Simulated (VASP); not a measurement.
# Zr3Tl (Pm-3m) in VASP: notebook, part 2 of 2

VASP 6.6.1. Earlier steps stand in the parts before.

## (4) Relaxation of cell and atoms, PBEsol

This run uses another cell than the first one, of 21.58 Å³/atom, 0.964 times its volume.

File INCAR:

```
SYSTEM = Zr3Tl
PREC = Accurate
ENCUT = 600
EDIFF = 1E-6
ISMEAR = 1
SIGMA = 0.15
LREAL = .False.
LASPH = .True.
NELM = 100
ALGO = Fast
ISIF = 3
LWAVE = .False.
LCHARG = .False.
GGA = PS
IBRION = 2
NSW = 80
EDIFFG = -0.001
```

File KPOINTS:

```
regular mesh
0
Gamma
  8 8 8
  0 0 0
```

File POSCAR:

```
Zr3Tl
1.0
    4.4194308573      0.0000000000      0.0000000000
    0.0000000000      4.4194308573      0.0000000000
    0.0000000000      0.0000000000      4.4194308573
Zr Tl
3 1
Direct
    0.0000000000      0.5000000000      0.5000000000
    0.5000000000      0.0000000000      0.5000000000
    0.5000000000      0.5000000000      0.0000000000
    0.0000000000      0.0000000000      0.0000000000
```

Potentials or basis: VASP PAW PBE potentials, release 64 (Zr_sv, Tl_d).

On the command line:

```console
$ cat potpaw_PBE.64/Zr_sv/POTCAR potpaw_PBE.64/Tl_d/POTCAR > POTCAR
$ mpirun -np 1 vasp_std > vasp.out
```

OUTCAR:

```text
SYSTEM = Zr3Tl
   PREC = Accurate
   ENCUT = 600
   EDIFF = 1E-6
   ISMEAR = 1
   LREAL = .False.
   LASPH = .True.
   NELM = 100
   ISIF = 3
   GGA = PS
   IBRION = 2
   NSW = 80
   EDIFFG = -0.001

 ion  position               nearest neighbor table
   1  0.000  0.500  0.500-   2 3.13   3 3.13   4 3.13   3 3.13   4 3.13   2 3.13   4 3.13   4 3.13
                             2 3.13   3 3.13   3 3.13   2 3.13
   2  0.500  0.000  0.500-   1 3.13   3 3.13   4 3.13   3 3.13   4 3.13   1 3.13   3 3.13   3 3.13
                             1 3.13   4 3.13   4 3.13   1 3.13
   3  0.500  0.500  0.000-   1 3.13   2 3.13   4 3.13   1 3.13   2 3.13   2 3.13   4 3.13   2 3.13
                             1 3.13   4 3.13   1 3.13   4 3.13
   4  0.000  0.000  0.000-   1 3.13   2 3.13   3 3.13   1 3.13   2 3.13   1 3.13   3 3.13   1 3.13
                             2 3.13   3 3.13   2 3.13   3 3.13

  LATTYP: Found a simple cubic cell.
 ALAT       =     4.4194308573

  Lattice vectors:

[... 269 lines left out ...]
  energy without entropy =      -30.62478080  energy(sigma->0) =      -30.62241605

 E-fermi :   9.6628     XC(G=0): -11.6372

 val. band max:        9.6466036923   @ k =   0.5000   0.1250   0.1250
 cond. band min:       9.6627937806   @ k =   0.5000   0.0000   0.0000
 fundamental gap:      0.0161900883
 Fermi energy:         9.6627776017

 k-point     1 :       0.0000    0.0000    0.0000
  band No.  band energies     occupation
      1     -38.9714      2.00000
      2     -38.7802      2.00000
      3     -38.7802      2.00000
      4     -17.3763      2.00000
      5     -17.3763      2.00000
      6     -17.3763      2.00000
[... 757 lines left out ...]
     28      11.4677     -0.00000
     29      11.7761     -0.00000

 [... further k-points ...]

------------------------ aborting loop because EDIFF is reached ----------------------------------------

  FORCE on cell =-STRESS in cart. coord.  units (eV):
  Direction    XX          YY          ZZ          XY          YZ          ZX
  --------------------------------------------------------------------------------------
  -------------------------------------------------------------------------------------
  Total       -0.0022526     -0.0022526     -0.0022526      0.0000000      0.0000000      0.0000000
  in kB       -0.0417929     -0.0417929     -0.0417929      0.0000000      0.0000000      0.0000000
  external PRESSURE =      -0.0417929 kB  Pullay stress =       0.0000000 kB
[... 19 lines left out ...]
  FREE ENERGIE OF THE ION-ELECTRON SYSTEM (eV)
  ---------------------------------------------------
  free  energy   TOTEN  =       -30.6212336814 eV

  energy  without entropy=      -30.6247808014  energy(sigma->0) =      -30.62241605

 reached required accuracy - stopping structural energy minimisation
```

CONTCAR:

```text
Zr3Tl
   1.00000000000000
     4.4200592480271377   -0.0000000000000000    0.0000000000000000
     0.0000000000000000    4.4200592480271377    0.0000000000000000
    -0.0000000000000000    0.0000000000000000    4.4200592480271377
  Zr              Tl
     3     1
Direct
     0.0000000000000000    0.5000000000000000    0.5000000000000000
     0.5000000000000000    0.0000000000000000    0.5000000000000000
     0.5000000000000000    0.5000000000000000    0.0000000000000000
     0.0000000000000000    0.0000000000000000    0.0000000000000000

  0.00000000E+00  0.00000000E+00  0.00000000E+00
  0.00000000E+00  0.00000000E+00  0.00000000E+00
  0.00000000E+00  0.00000000E+00  0.00000000E+00
  0.00000000E+00  0.00000000E+00  0.00000000E+00
```

It took 87 s on 1 thread of Intel Xeon 6975P-C (Granite Rapids), shared host; peak memory 0.27 GiB.

What came out:

* Free energy: -30.6212 eV
* Relaxed volume: 21.59 Å³/atom
* Relaxed cell: a = 4.420 Å, b = 4.420 Å, c = 4.420 Å, α = 90.00°, β = 90.00°, γ = 90.00°
* Space group after relaxing (to 0.05 Å): Pm-3m (No. 221)
* Energy gained by relaxing: 0.0 meV/atom
* Ionic steps: 3
* Pressure after relaxing: 0.0 GPa

Final structure:
```
Zr Tl
1.0
     4.42006    0.00000    0.00000
     0.00000    4.42006    0.00000
     0.00000    0.00000    4.42006
Zr Tl
3 1
Direct
  0.00000 0.50000 0.50000
  0.50000 0.00000 0.50000
  0.50000 0.50000 0.00000
  0.00000 0.00000 0.00000
```

Levels at points of the mesh, in eV from the Fermi level:
```
           k point  band 20  band 21  band 22  band 23  band 24  band 25  band 26  band 27  band 28  band 29
(0.00, 0.00, 0.00)    -1.57    -1.57    -1.42    -1.42    -1.42     0.92     0.92     0.92     2.58     2.58
(0.50, 0.00, 0.00)    -2.24    -1.67    -1.67    -1.17     0.00     0.73     0.73     0.85     1.68     1.84
(0.50, 0.50, 0.00)    -3.23    -2.14    -1.06    -0.60    -0.60    -0.50     0.90     0.90     1.95     1.95
(0.50, 0.50, 0.50)    -2.09    -2.09    -0.97    -0.97    -0.97     0.62     0.62     0.62     1.51     2.38
```

Caveat: the PAW data sets were made with another functional, which shifts forces and pressure a little; spin-orbit coupling is left out, which moves the levels of the heavy elements.

## (5) The runs side by side

```tsv
task	cell	k mesh	cutoff (eV)	smearing	gap on the mesh (eV)	pressure (GPa)
single point	a = 4.474 Å, 4 atoms	4 × 4 × 4	520	gaussian 0.1 eV	none	-3.5
single point	a = 4.419 Å, 4 atoms	8 × 8 × 8	520	methfessel-paxton 0.15 eV	none	0.0
relaxation of cell and atoms	relaxed from a = 4.419 Å, 4 atoms	8 × 8 × 8	600	methfessel-paxton 0.15 eV	none	0.0
```

Alike in all rows: level PBEsol; potentials or basis VASP PAW PBE potentials, release 64 (Zr_sv, Tl_d); no spin polarisation.

Caveats: the PAW data sets were made with another functional, which shifts forces and pressure a little; spin-orbit coupling is left out, which moves the levels of the heavy elements.

Absolute energies hang on the potentials; compare differences alone.
